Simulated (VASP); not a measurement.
# FeCO3 (R-3c) in VASP: single point with r2SCAN

Aim: the single point of FeCO3 with r2SCAN.

All numbers are computed with VASP 6.6.1; they aren't measurements. Logs are shortened: lines on timing, memory, paths and dates and some standing lists are left out, and cuts for length are marked.

### Step 1. The cell of the first run

The structure is trigonal, space group R-3c (No. 167). Conventional cell: a = 4.552 Å, b = 4.552 Å, c = 13.569 Å, α = 90.00°, β = 90.00°, γ = 120.00°. Within 2.7 Å of Fe (site symmetry -3) lie 6 O at 2.01 Å. Within 1.7 Å of C (site symmetry 32) lie 3 O at 1.27 Å. O (site symmetry 2) has 1 C at 1.27 Å within 1.7 Å.

### Step 2. Single point, r2SCAN

POSCAR reads:

```
FeCO3
1.0
    2.2760867200      1.3140963300      4.5229605600
   -2.2760867200      1.3140963300      4.5229605600
    0.0000000000     -2.6282027300      4.5229605600
Fe C O
2 2 6
Direct
    0.0000000000      0.0000000000      0.0000000000
    0.5000000000      0.5000000000      0.5000000000
    0.2500000000      0.2500000000      0.2500000000
    0.7500000000      0.7500000000      0.7500000000
    0.5279000000      0.9721000000      0.2500000000
    0.2500000000      0.5279000000      0.9721000000
    0.9721000000      0.2500000000      0.5279000000
    0.4721000000      0.0279000000      0.7500000000
    0.7500000000      0.4721000000      0.0279000000
    0.0279000000      0.7500000000      0.4721000000
```

INCAR.step1 reads:

```
  PREC = Accurate
  ENCUT = 520
  ISMEAR = -5
  SIGMA = 0.1
  LREAL = F
  LASPH = T
  NELM = 100
  NBANDS = 41
  GGA = PE
  ALGO = Normal
  EDIFF = 1E-4
  LWAVE = T
  LCHARG = F
```

INCAR.step2 reads:

```
  PREC = Accurate
  ENCUT = 520
  EDIFF = 1E-6
  ISMEAR = -5
  SIGMA = 0.1
  LREAL = F
  LASPH = T
  NELM = 100
  ALGO = Normal
  ISIF = 2
  LWAVE = F
  LCHARG = F
  METAGGA = R2SCAN
  LMIXTAU = T
  NBANDS = 41
  ISTART = 1
```

KPOINTS reads:

```
Automatic mesh
0
Gamma
  7 7 7
```

Potentials or basis: VASP PAW PBE potentials, release 64 (Fe, C, O).

The run is started by

```bash
$ cat potpaw_PBE.64/Fe/POTCAR potpaw_PBE.64/C/POTCAR potpaw_PBE.64/O/POTCAR > POTCAR
$ cp INCAR.step1 INCAR
$ mpirun -np 1 vasp_std > vasp.out
$ cp INCAR.step2 INCAR
$ mpirun -np 1 vasp_std > vasp.out
```

OUTCAR:

```text
PREC = Accurate
   ENCUT = 520
   EDIFF = 1E-6
   ISMEAR = -5
   LREAL = F
   LASPH = T
   NELM = 100
   ISIF = 2
   METAGGA = R2SCAN
   ISTART = 1

 ion  position               nearest neighbor table
   1  0.000  0.000  0.000-   5 2.01   8 2.01   6 2.01   9 2.01   7 2.01  10 2.01
   2  0.500  0.500  0.500-   5 2.01   8 2.01   7 2.01  10 2.01   9 2.01   6 2.01
   3  0.250  0.250  0.250-   5 1.27   6 1.27   7 1.27
   4  0.750  0.750  0.750-   8 1.27   9 1.27  10 1.27
   5  0.528  0.972  0.250-   3 1.27   2 2.01   1 2.01
   6  0.250  0.528  0.972-   3 1.27   1 2.01   2 2.01
   7  0.972  0.250  0.528-   3 1.27   2 2.01   1 2.01
   8  0.472  0.028  0.750-   4 1.27   2 2.01   1 2.01
   9  0.750  0.472  0.028-   4 1.27   1 2.01   2 2.01
  10  0.028  0.750  0.472-   4 1.27   2 2.01   1 2.01

  LATTYP: Found a trigonal (rhomboedric) cell.
 ALAT       =     5.2311176768
 COS(alpha) =     0.6213668577

  Lattice vectors:

 A1 = (   2.2760867200,   1.3140963300,   4.5229605600)
 A2 = (  -2.2760867200,   1.3140963300,   4.5229605600)
 A3 = (   0.0000000000,  -2.6282027300,   4.5229605600)

Analysis of symmetry for initial positions (statically):
=====================================================================
 Subroutine PRICEL returns:
 Original cell was already a primitive cell.

 Routine SETGRP: Setting up the symmetry group for a
 trigonal (rhombohedral) supercell.

 Subroutine GETGRP returns: Found 12 space group operations
 (whereof  6 operations were pure point group operations)
 out of a pool of 12 trial point group operations.

The static configuration has the point symmetry S_6 .
 The point group associated with its full space group is D_3d.

Analysis of symmetry for dynamics (positions and initial velocities):
=====================================================================
 Subroutine PRICEL returns:
 Original cell was already a primitive cell.

 Routine SETGRP: Setting up the symmetry group for a
 trigonal (rhombohedral) supercell.

 Subroutine GETGRP returns: Found 12 space group operations
 (whereof  6 operations were pure point group operations)
 out of a pool of 12 trial point group operations.

The dynamic configuration has the point symmetry S_6 .
 The point group associated with its full space group is D_3d.

 Subroutine INISYM returns: Found 12 space group operations
 (whereof  6 operations are pure point group operations),
 and found     1 'primitive' translations

----------------------------------------------------------------------------------------

                                     Primitive cell

  volume of cell :      81.1692

  direct lattice vectors                    reciprocal lattice vectors
     2.276086720  1.314096330  4.522960560     0.219675285  0.126829546  0.073698135
    -2.276086720  1.314096330  4.522960560    -0.219675285  0.126829546  0.073698135
     0.000000000 -2.628202730  4.522960560     0.000000000 -0.253659092  0.073697853

  length of vectors
     5.231117677  5.231117677  5.231120513     0.264148405  0.264148405  0.264148270

  position of ions in fractional coordinates (direct lattice)
     0.000000000  0.000000000  0.000000000
     0.500000000  0.500000000  0.500000000
     0.250000000  0.250000000  0.250000000
     0.750000000  0.750000000  0.750000000
     0.527900000  0.972100000  0.250000000
     0.250000000  0.527900000  0.972100000
     0.972100000  0.250000000  0.527900000
     0.472100000  0.027900000  0.750000000
     0.750000000  0.472100000  0.027900000
     0.027900000  0.750000000  0.472100000

  ion indices of the primitive-cell ions
   primitive index   ion index
                 1           1
                 2           2
                 3           3
                 4           4
                 5           5
                 6           6
                 7           7
                 8           8
                 9           9
                10          10

----------------------------------------------------------------------------------------

 KPOINTS: Automatic mesh

Automatic generation of k-mesh.
 Grid dimensions read from file:
 generate k-points for:    7    7    7

 Generating k-lattice:

  Cartesian coordinates                     Fractional coordinates (reciprocal lattice)
     0.031382184  0.018118507  0.010528305     0.142857143  0.000000000  0.000000000
    -0.031382184  0.018118507  0.010528305     0.000000000  0.142857143  0.000000000
     0.000000000 -0.036237013  0.010528265     0.000000000  0.000000000  0.142857143

  Length of vectors
     0.037735486  0.037735486  0.037735467

  Shift w.r.t. Gamma in fractional coordinates (k-lattice)
     0.000000000  0.000000000  0.000000000

 TETIRR: Found    175 inequivalent tetrahedra from     2058

 Subroutine IBZKPT returns following result:
 ===========================================

 Found     44 irreducible k-points:

 Following reciprocal coordinates:
            Coordinates               Weight
  0.000000  0.000000  0.000000      1.000000
  0.142857  0.000000  0.000000      6.000000
  0.285714  0.000000  0.000000      6.000000
  0.428571  0.000000  0.000000      6.000000
  0.142857  0.142857  0.000000      6.000000
  0.285714  0.142857  0.000000     12.000000
[... 16 lines left out ...]
  0.285714  0.285714  0.142857      6.000000
  0.428571  0.285714  0.142857     12.000000
 [... further k-points ...]
   k-points           NKPTS =     44   k-points in BZ     NKDIM =     44   number of bands    NBANDS=     41
   number of dos      NEDOS =    301   number of ions     NIONS =     10
   total plane-waves  NPLWV =  64000
   dimension x,y,z NGX =    40 NGY =   40 NGZ =   40
   dimension x,y,z NGXF=    80 NGYF=   80 NGZF=   80
   ions per type =               2   2   6
   NGX,Y,Z   is equivalent  to a cutoff of  12.71, 12.71, 12.71 a.u.
   NGXF,Y,Z  is equivalent  to a cutoff of  25.42, 25.42, 25.42 a.u.
 SYSTEM =  unknown system
   PREC   = accura    normal or accurate (medium, high low for compatibility)
   ISTART =      1    job   : 0-new  1-cont  2-samecut
   ICHARG =      0    charge: 1-file 2-atom 10-const
   ISPIN  =      1    spin polarized calculation?
   LNONCOLLINEAR =      F non collinear calculations
   LSORBIT =      F    spin-orbit coupling
   LASPH  =      T    aspherical Exc in radial PAW
   ENCUT  =  520.0 eV  38.22 Ry    6.18 a.u.   9.73  9.73  9.73*2*pi/ulx,y,z
   NELM   =    100;   NELMIN=  2; NELMDL=  0     # of ELM steps
   EDIFF  = 0.1E-05   stopping-criterion for ELM
   LREAL  =      F    real-space projection
   EDIFFG = 0.1E-04   stopping-criterion for IOM
   NSW    =      0    number of steps for IOM
   IBRION =     -1    ionic relax: 0-MD 1-quasi-New 2-CG
   NFREE  =      0    steps in history (QN), initial steepest desc. (CG)
   ISIF   =      2    stress and relaxation
   ISYM   =      2    0-nonsym 1-usesym 2-fastsym
   POTIM  = 0.5000    time-step for ionic-motion
   TEBEG  =    0.0;   TEEND  =   0.0 temperature during run
   PSTRESS=    0.0 pullay stress
   NELECT =      60.0000    total number of electrons
   NUPDOWN=      -1.0000    fix difference up-down
   EMIN   =  10.00;   EMAX   =-10.00  energy-range for DOS
   EFERMI =   0.00;   METHOD = LEGACY
   ISMEAR =    -5;   SIGMA  =   0.10  broadening in eV -4-tet -1-fermi 0-gaus
   EFERMI_NEDOS =   21; number of points for ismear=-14 and -15
   IALGO  =     38    algorithm
   IMIX   =      4    mixing-type and parameters
     AMIX     =   0.40;   BMIX     =  1.00
     AMIX_MAG =   1.60;   BMIX_MAG =  1.00
  volume/ion in A,a.u.               =       8.12        54.78
  Fermi-wavevector in a.u.,A,eV,Ry     =   1.480227  2.797223 29.811326  2.191071
  Thomas-Fermi vector in A             =   2.594287
   LORBIT       =      0    0 simple, 1 ext, 2 COOP (PROOUT), +10 PAW based schemes
   METAGGA = R2SCAN    functional components
   LHFCALC =     F    Hartree Fock is set to
   AEXX    =    0.0000 exact exchange contribution
   IVDW    =     0    specifies the selected vdW correction
   LEPSILON=     F    determine dielectric tensor
   LRPA    =     F    only Hartree local field effects (RPA)
 non-spin polarized calculation
 Fermi weights with tetrahedron method with Bloechl corrections
  energy-cutoff  :      520.00
  volume of cell :       81.17
 maximum number of plane-waves:      2207
   NGX = 19   NGY = 19   NGZ = 19

 number of electron      59.9999989 magnetization

 Free energy of the ion-electron system (eV)
  ---------------------------------------------------
  ext. energy  EPLUGINS =         0.00000000
  ---------------------------------------------------
  free energy    TOTEN  =       -96.25148558 eV

  energy without entropy =      -96.25148558  energy(sigma->0) =      -96.25148558

 E-fermi :   5.6159     XC(G=0): -12.7218

 val. band max:        5.5583618770   @ k =   0.4286   0.4286   0.0000
 cond. band min:       7.2344753060   @ k =  -0.1429   0.1429   0.1429
 fundamental gap:      1.6761134290
 Fermi energy:         5.6159412882

 k-point     1 :       0.0000    0.0000    0.0000
  band No.  band energies     occupation
      1     -21.3292      2.00000
      2     -20.4232      2.00000
      3     -17.5562      2.00000
      4     -17.5562      2.00000
      5     -17.1721      2.00000
      6     -17.1721      2.00000
[... 33 lines left out ...]
     40      17.6868      0.00000
     41      17.6868      0.00000

 k-point     2 :       0.1429    0.0000    0.0000
  band No.  band energies     occupation
      1     -21.2667      2.00000
      2     -20.4527      2.00000
      3     -17.5589      2.00000
      4     -17.5464      2.00000
      5     -17.2379      2.00000
      6     -17.2090      2.00000
[... 33 lines left out ...]
     40      16.8684      0.00000
     41      17.2459      0.00000

 k-point     3 :       0.2857    0.0000    0.0000
  band No.  band energies     occupation
      1     -21.0999      2.00000
      2     -20.5401      2.00000
      3     -17.5696      2.00000
      4     -17.5169      2.00000
      5     -17.3868      2.00000
      6     -17.2983      2.00000
[... 33 lines left out ...]
     40      16.0922      0.00000
     41      16.9007      0.00000

 k-point     4 :       0.4286    0.0000    0.0000
  band No.  band energies     occupation
      1     -20.8847      2.00000
      2     -20.6857      2.00000
      3     -17.5738      2.00000
      4     -17.5198      2.00000
      5     -17.4667      2.00000
      6     -17.3933      2.00000
[... 825 lines left out ...]
     40      16.3673      0.00000
     41      17.2401      0.00000

 k-point    23 :       0.2857    0.2857    0.1429
  band No.  band energies     occupation
      1     -21.1667      2.00000
      2     -20.5604      2.00000
      3     -17.5611      2.00000
      4     -17.4667      2.00000
      5     -17.3492      2.00000
      6     -17.1948      2.00000
[... 33 lines left out ...]
     40      16.5945      0.00000
     41      17.5109      0.00000

 k-point    24 :       0.4286    0.2857    0.1429
  band No.  band energies     occupation
      1     -21.0381      2.00000
      2     -20.6196      2.00000
      3     -17.6088      2.00000
      4     -17.4803      2.00000
      5     -17.4165      2.00000
      6     -17.2411      2.00000
[... 33 lines left out ...]
     40      16.0019      0.00000
     41      16.8723      0.00000

 [... further k-points ...]

------------------------ aborting loop because EDIFF is reached ----------------------------------------

  FORCE on cell =-STRESS in cart. coord.  units (eV):
  Direction    XX          YY          ZZ          XY          YZ          ZX
  --------------------------------------------------------------------------------------
  -------------------------------------------------------------------------------------
  Total        5.6802034      5.6802069      2.5603867      0.0000000     -0.0000019      0.0000000
  in kB      112.1200551    112.1201244     50.5388066      0.0000000     -0.0000375      0.0000000
  external PRESSURE =      91.5929953 kB  Pullay stress =       0.0000000 kB

 VOLUME and BASIS-vectors are now :
 -----------------------------------------------------------------------------
  energy-cutoff  :      520.00
  volume of cell :       81.17
      direct lattice vectors                 reciprocal lattice vectors
     2.276086720  1.314096330  4.522960560     0.219675285  0.126829546  0.073698135
    -2.276086720  1.314096330  4.522960560    -0.219675285  0.126829546  0.073698135
     0.000000000 -2.628202730  4.522960560     0.000000000 -0.253659092  0.073697853

 POSITION                                       TOTAL-FORCE (eV/Angst)
 -----------------------------------------------------------------------------------
      0.00000      0.00000      0.00000         0.000000      0.000000      0.000000
      0.00000     -0.00001      6.78444         0.000000      0.000000      0.000000
      0.00000     -0.00000      3.39222         0.000000      0.000000      0.000000
      0.00000     -0.00001     10.17666         0.000000      0.000000      0.000000
     -1.01104      1.31409      7.91518         1.922413      0.000000     -0.000000
     -0.63252     -1.53264      7.91518        -0.961206      1.664859      0.000000
      1.64356      0.21853      7.91518        -0.961206     -1.664859      0.000000
      1.01104     -1.31410      5.65370        -1.922413      0.000000      0.000000
      0.63252      1.53263      5.65370         0.961206     -1.664859      0.000000
     -1.64356     -0.21854      5.65370         0.961206      1.664859      0.000000
 -----------------------------------------------------------------------------------
    total drift:                               -0.000000      0.000000      0.000000

  FREE ENERGIE OF THE ION-ELECTRON SYSTEM (eV)
  ---------------------------------------------------
  free  energy   TOTEN  =       -96.2514855799 eV

  energy  without entropy=      -96.2514855799  energy(sigma->0) =      -96.25148558
```

It took 6.9 min on 1 thread of Intel Xeon Platinum 8488C (Sapphire Rapids), shared host; peak memory 0.33 GiB.

Results:

```yaml
Free_energy: -96.2515 eV
Pressure: 9.2 GPa
Largest_force: 1.922 eV/Å
Band_gap_on_the_k_mesh: 1.68 eV (least direct gap 1.76 eV)
```

Forces on the atoms (eV/Å):
```
Fe   0.000  0.000  0.000
Fe   0.000  0.000  0.000
C    0.000  0.000  0.000
C    0.000  0.000  0.000
O    1.922  0.000  0.000
O   -0.961  1.665  0.000
O   -0.961 -1.665  0.000
O   -1.922  0.000  0.000
O    0.961 -1.665  0.000
O    0.961  1.665  0.000
```

Levels at points of the mesh, in eV from the valence-band top:
```csv
k point,band 27,band 28,band 29,band 30,band 31,band 32,band 33,band 34
"(0.00, 0.00, 0.00)",-0.45,-0.36,-0.36,-0.24,2.01,2.01,2.81,2.81
```

Caveat: the stress differs along the axes, from 5 to 11 GPa; the PAW data sets were made with another functional, which shifts forces and pressure a little; the run has no spin polarisation. Spin polarisation is off, so any magnetic state and its effect on volume and gap are missing.
